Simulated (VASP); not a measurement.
# B4C (Pm-3m) in VASP: single point with PBE

Aim: the single point of B4C with PBE.

Everything below comes from runs of VASP 6.6.1. Logs are shortened: lines on timing, memory, paths and dates and some standing lists are left out, and cuts for length are marked.

### Step 1. The cell of the first run

It takes space group Pm-3m (No. 221, cubic). Conventional cell: a = 3.279 Å, b = 3.279 Å, c = 3.279 Å, α = 90.00°, β = 90.00°, γ = 90.00°. Within 2.2 Å of B (site symmetry 4/mmm) lie 2 C at 1.64 Å. B (site symmetry m-3m) has 12 B at 2.32 Å and 8 C at 2.84 Å within 3.1 Å. C (site symmetry m-3m) has 6 B at 1.64 Å within 2.2 Å.

The cell was generated, and may not be a known phase.

### Step 2. Single point, PBE, collinear spin

INCAR

```
SYSTEM = B4C
  PREC = Accurate
  ENCUT = 600
  EDIFF = 1E-6
  ISMEAR = 0
  SIGMA = 0.1
  LREAL = .FALSE.
  LASPH = .TRUE.
  NELM = 200
  ALGO = Normal
  ISIF = 2
  LWAVE = .FALSE.
  LCHARG = .TRUE.
  ISPIN = 2
  MAGMOM = 0 0 0 0 1
  LORBIT = 11
  GGA = PE
  LELF = .TRUE.
  LVHAR = .TRUE.
  NBANDS = 20
  GGA_COMPAT = .FALSE.
```

KPOINTS

```
regular mesh
0
G
  6 6 6
  0 0 0
```

POSCAR

```
B4C
1.0
    3.2792607468      0.0000000000      0.0000000000
    0.0000000000      3.2792607468      0.0000000000
    0.0000000000      0.0000000000      3.2792607468
B C
4 1
Direct
    0.5000000000      0.0000000000      0.0000000000
    0.0000000000      0.5000000000      0.0000000000
    0.0000000000      0.0000000000      0.5000000000
    0.5000000000      0.5000000000      0.5000000000
    0.0000000000      0.0000000000      0.0000000000
```

Potentials or basis: VASP PAW PBE potentials, release 64 (B, C).

The run is started by

```bash
$ cat potpaw_PBE.64/B/POTCAR potpaw_PBE.64/C/POTCAR > POTCAR
$ mpirun -np 1 vasp_std > vasp.out
```

OUTCAR:

```text
SYSTEM = B4C
   PREC = Accurate
   ENCUT = 600
   EDIFF = 1E-6
   ISMEAR = 0
   LREAL = .FALSE.
   LASPH = .TRUE.
   NELM = 200
   ISIF = 2
   ISPIN = 2
   LORBIT = 11
   GGA = PE

 ion  position               nearest neighbor table
   1  0.500  0.000  0.000-   5 1.64   5 1.64
   2  0.000  0.500  0.000-   5 1.64   5 1.64
   3  0.000  0.000  0.500-   5 1.64   5 1.64
   4  0.500  0.500  0.500-
   5  0.000  0.000  0.000-   1 1.64   2 1.64   3 1.64   3 1.64   2 1.64   1 1.64

  LATTYP: Found a simple cubic cell.
 ALAT       =     3.2792607468

  Lattice vectors:

 A1 = (   3.2792607468,   0.0000000000,   0.0000000000)
 A2 = (   0.0000000000,   3.2792607468,   0.0000000000)
 A3 = (   0.0000000000,   0.0000000000,   3.2792607468)

Analysis of symmetry for initial positions (statically):
=====================================================================
 Subroutine PRICEL returns:
 Original cell was already a primitive cell.

 Routine SETGRP: Setting up the symmetry group for a
 simple cubic supercell.

 Subroutine GETGRP returns: Found 48 space group operations
 (whereof 48 operations were pure point group operations)
 out of a pool of 48 trial point group operations.

The static configuration has the point symmetry O_h .

Analysis of symmetry for dynamics (positions and initial velocities):
=====================================================================
 Subroutine PRICEL returns:
 Original cell was already a primitive cell.

 Routine SETGRP: Setting up the symmetry group for a
 simple cubic supercell.

 Subroutine GETGRP returns: Found 48 space group operations
 (whereof 48 operations were pure point group operations)
 out of a pool of 48 trial point group operations.

The dynamic configuration has the point symmetry O_h .

Analysis of structural, dynamic, and magnetic symmetry:
=====================================================================
 Subroutine PRICEL returns:
 Original cell was already a primitive cell.

 Routine SETGRP: Setting up the symmetry group for a
 simple cubic supercell.

 Subroutine GETGRP returns: Found 48 space group operations
 (whereof 48 operations were pure point group operations)
 out of a pool of 48 trial point group operations.

The overall configuration has the point symmetry O_h .

 Subroutine INISYM returns: Found 48 space group operations
 (whereof 48 operations are pure point group operations),
 and found     1 'primitive' translations

----------------------------------------------------------------------------------------

                                     Primitive cell

  volume of cell :      35.2637

  direct lattice vectors                    reciprocal lattice vectors
     3.279260747  0.000000000  0.000000000     0.304946778  0.000000000  0.000000000
     0.000000000  3.279260747  0.000000000     0.000000000  0.304946778  0.000000000
     0.000000000  0.000000000  3.279260747     0.000000000  0.000000000  0.304946778

  length of vectors
     3.279260747  3.279260747  3.279260747     0.304946778  0.304946778  0.304946778

  position of ions in fractional coordinates (direct lattice)
     0.500000000  0.000000000  0.000000000
     0.000000000  0.500000000  0.000000000
     0.000000000  0.000000000  0.500000000
     0.500000000  0.500000000  0.500000000
     0.000000000  0.000000000  0.000000000

  ion indices of the primitive-cell ions
   primitive index   ion index
                 1           1
                 2           2
                 3           3
                 4           4
                 5           5

----------------------------------------------------------------------------------------

 KPOINTS: regular mesh

Automatic generation of k-mesh.
 Grid dimensions read from file:
 generate k-points for:    6    6    6

 Generating k-lattice:

  Cartesian coordinates                     Fractional coordinates (reciprocal lattice)
     0.050824463  0.000000000  0.000000000     0.166666667  0.000000000  0.000000000
     0.000000000  0.050824463  0.000000000     0.000000000  0.166666667  0.000000000
     0.000000000  0.000000000  0.050824463     0.000000000  0.000000000  0.166666667

  Length of vectors
     0.050824463  0.050824463  0.050824463

  Shift w.r.t. Gamma in fractional coordinates (k-lattice)
     0.000000000  0.000000000  0.000000000

 Subroutine IBZKPT returns following result:
 ===========================================

 Found     20 irreducible k-points:

 Following reciprocal coordinates:
            Coordinates               Weight
  0.000000  0.000000  0.000000      1.000000
  0.166667  0.000000  0.000000      6.000000
  0.333333  0.000000  0.000000      6.000000
  0.500000  0.000000  0.000000      3.000000
  0.166667  0.166667  0.000000     12.000000
  0.333333  0.166667  0.000000     24.000000
[... 12 lines left out ...]
  0.500000  0.500000  0.333333      6.000000
  0.500000  0.500000  0.500000      1.000000
   k-points           NKPTS =     20   k-points in BZ     NKDIM =     20   number of bands    NBANDS=     20
   number of dos      NEDOS =    301   number of ions     NIONS =      5
   total plane-waves  NPLWV =  21952
   dimension x,y,z NGX =    28 NGY =   28 NGZ =   28
   dimension x,y,z NGXF=    56 NGYF=   56 NGZF=   56
   ions per type =               4   1
   NGX,Y,Z   is equivalent  to a cutoff of  14.19, 14.19, 14.19 a.u.
   NGXF,Y,Z  is equivalent  to a cutoff of  28.39, 28.39, 28.39 a.u.
 SYSTEM =  B4C
   PREC   = accura    normal or accurate (medium, high low for compatibility)
   ISTART =      0    job   : 0-new  1-cont  2-samecut
   ICHARG =      2    charge: 1-file 2-atom 10-const
   ISPIN  =      2    spin polarized calculation?
   LNONCOLLINEAR =      F non collinear calculations
   LSORBIT =      F    spin-orbit coupling
   LASPH  =      T    aspherical Exc in radial PAW
   ENCUT  =  600.0 eV  44.10 Ry    6.64 a.u.   6.55  6.55  6.55*2*pi/ulx,y,z
   NELM   =    200;   NELMIN=  2; NELMDL= -5     # of ELM steps
   EDIFF  = 0.1E-05   stopping-criterion for ELM
   LREAL  =      F    real-space projection
   EDIFFG = 0.1E-04   stopping-criterion for IOM
   NSW    =      0    number of steps for IOM
   IBRION =     -1    ionic relax: 0-MD 1-quasi-New 2-CG
   NFREE  =      0    steps in history (QN), initial steepest desc. (CG)
   ISIF   =      2    stress and relaxation
   ISYM   =      2    0-nonsym 1-usesym 2-fastsym
   POTIM  = 0.5000    time-step for ionic-motion
   TEBEG  =    0.0;   TEEND  =   0.0 temperature during run
   PSTRESS=    0.0 pullay stress
   NELECT =      16.0000    total number of electrons
   NUPDOWN=      -1.0000    fix difference up-down
   EMIN   =  10.00;   EMAX   =-10.00  energy-range for DOS
   EFERMI =   0.00;   METHOD = LEGACY
   ISMEAR =     0;   SIGMA  =   0.10  broadening in eV -4-tet -1-fermi 0-gaus
   EFERMI_NEDOS =   21; number of points for ismear=-14 and -15
   IALGO  =     38    algorithm
   IMIX   =      4    mixing-type and parameters
     AMIX     =   0.40;   BMIX     =  1.00
     AMIX_MAG =   1.60;   BMIX_MAG =  1.00
  volume/ion in A,a.u.               =       7.05        47.59
  Fermi-wavevector in a.u.,A,eV,Ry     =   1.257976  2.377229 21.531254  1.582503
  Thomas-Fermi vector in A             =   2.391608
   LORBIT       =     11    0 simple, 1 ext, 2 COOP (PROOUT), +10 PAW based schemes
   GGA     = PE    functional components
   LHFCALC =     F    Hartree Fock is set to
   AEXX    =    0.0000 exact exchange contribution
   IVDW    =     0    specifies the selected vdW correction
   LEPSILON=     F    determine dielectric tensor
   LRPA    =     F    only Hartree local field effects (RPA)
 spin polarized calculation
 Gauss-broadening in eV      SIGMA  =   0.10
  energy-cutoff  :      600.00
  volume of cell :       35.26
 maximum number of plane-waves:      1208
 NGX is ok and might be reduce to    28
   NGX = 13   NGY = 13   NGZ = 13

 number of electron      15.9999999 magnetization       0.0000017

 number of electron      15.9999999 magnetization      -0.0000436

 Free energy of the ion-electron system (eV)
  ---------------------------------------------------
  ext. energy  EPLUGINS =         0.00000000
  ---------------------------------------------------
  free energy    TOTEN  =       -25.83342731 eV

  energy without entropy =      -25.81596491  energy(sigma->0) =      -25.82469611

 E-fermi :   8.0693     XC(G=0): -12.2144

 val. band max:        8.0363199564   @ k =   0.5000   0.1667   0.0000
 cond. band min:       8.0830392145   @ k =   0.3333   0.3333   0.1667
 fundamental gap:      0.0467192581
 Fermi energy:         8.0692538665

 spin component 1

 k-point     1 :       0.0000    0.0000    0.0000
  band No.  band energies     occupation
      1     -10.6378      1.00000
      2      -1.3823      1.00000
      3      -1.3823      1.00000
      4      -1.3823      1.00000
      5       1.7068      1.00000
      6       5.7055      1.00000
[... 436 lines left out ...]
      6       0.7846      1.00000
[... 12 lines left out ...]
     19      17.1786      0.00000
     20      23.7240      0.00000
 Fermi energy:         8.0692538665

 spin component 2

 k-point     1 :       0.0000    0.0000    0.0000
  band No.  band energies     occupation
      1     -10.6378      1.00000
      2      -1.3823      1.00000
      3      -1.3823      1.00000
      4      -1.3823      1.00000
      5       1.7067      1.00000
      6       5.7055      1.00000
[... 449 lines left out ...]
     19      17.1786      0.00000
     20      23.7240      0.00000

------------------------ aborting loop because EDIFF is reached ----------------------------------------

  FORCE on cell =-STRESS in cart. coord.  units (eV):
  Direction    XX          YY          ZZ          XY          YZ          ZX
  --------------------------------------------------------------------------------------
  -------------------------------------------------------------------------------------
  Total       -0.0986776     -0.0986776     -0.0986776     -0.0000000     -0.0000000      0.0000000
  in kB       -4.4833363     -4.4833363     -4.4833363     -0.0000000     -0.0000000      0.0000000
  external PRESSURE =      -4.4833363 kB  Pullay stress =       0.0000000 kB

 VOLUME and BASIS-vectors are now :
 -----------------------------------------------------------------------------
  energy-cutoff  :      600.00
  volume of cell :       35.26
      direct lattice vectors                 reciprocal lattice vectors
     3.279260747  0.000000000  0.000000000     0.304946778  0.000000000  0.000000000
     0.000000000  3.279260747  0.000000000     0.000000000  0.304946778  0.000000000
     0.000000000  0.000000000  3.279260747     0.000000000  0.000000000  0.304946778

 POSITION                                       TOTAL-FORCE (eV/Angst)
 -----------------------------------------------------------------------------------
      1.63963      0.00000      0.00000         0.000000      0.000000      0.000000
      0.00000      1.63963      0.00000         0.000000      0.000000      0.000000
      0.00000      0.00000      1.63963         0.000000      0.000000      0.000000
      1.63963      1.63963      1.63963         0.000000      0.000000      0.000000
      0.00000      0.00000      0.00000         0.000000      0.000000      0.000000
 -----------------------------------------------------------------------------------
    total drift:                               -0.000000      0.000000     -0.000000

  FREE ENERGIE OF THE ION-ELECTRON SYSTEM (eV)
  ---------------------------------------------------
  free  energy   TOTEN  =       -25.8334273099 eV

  energy  without entropy=      -25.8159649058  energy(sigma->0) =      -25.82469611

 total charge

# of ion       s       p       d       tot
------------------------------------------
    1        0.681   0.979   0.000   1.659
    2        0.681   0.979   0.000   1.659
    3        0.681   0.979   0.000   1.659
    4        0.704   0.904   0.000   1.607
    5        0.878   1.778   0.000   2.656
--------------------------------------------------
tot          3.623   5.618   0.000   9.241

 magnetization (x)

# of ion       s       p       d       tot
------------------------------------------
    1        0.000   0.000   0.000   0.000
    2        0.000   0.000   0.000   0.000
    3        0.000   0.000   0.000   0.000
    4        0.000  -0.000   0.000  -0.000
    5       -0.000  -0.000   0.000  -0.000
--------------------------------------------------
tot          0.000  -0.000   0.000  -0.000
```

Wall time 61 s (1 thread of Intel Xeon (Emerald Rapids), shared host); peak memory 0.18 GiB.

What came out:

| Item | Value |
| --- | --- |
| Free energy | -25.8334 eV |
| Pressure | -0.4 GPa |
| Band gap on the k mesh | zero (filled and empty bands overlap) |
| Net moment | 0.00 μB per cell |
| Valence electrons inside the program's atomic spheres | B 1.66, 1.61 (each value once); C 2.66 |

Levels at points of the mesh, in eV from the Fermi level:
Spin up:
| k point | band 6 | band 7 | band 8 | band 9 | band 10 | band 11 |
| --- | --- | --- | --- | --- | --- | --- |
| (0.00, 0.00, 0.00) | -2.36 | -2.36 | 0.42 | 0.42 | 0.42 | 3.82 |
| (0.50, 0.00, 0.00) | -2.86 | -2.13 | -2.13 | -0.61 | 0.33 | 3.76 |
| (0.50, 0.50, 0.00) | -0.46 | -0.46 | -0.44 | 0.26 | 0.26 | 1.72 |
| (0.50, 0.50, 0.50) | -7.28 | -7.28 | -4.80 | 5.78 | 5.78 | 7.98 |
Spin down:
```
           k point  band 6  band 7  band 8  band 9  band 10  band 11
(0.00, 0.00, 0.00)   -2.36   -2.36    0.42    0.42     0.42     3.82
(0.50, 0.00, 0.00)   -2.86   -2.13   -2.13   -0.61     0.33     3.76
(0.50, 0.50, 0.00)   -0.46   -0.46   -0.44    0.26     0.26     1.72
(0.50, 0.50, 0.50)   -7.28   -7.28   -4.80    5.78     5.78     7.98
```

The gap in the log of VASP goes by the Fermi energy; the results here count the filled bands.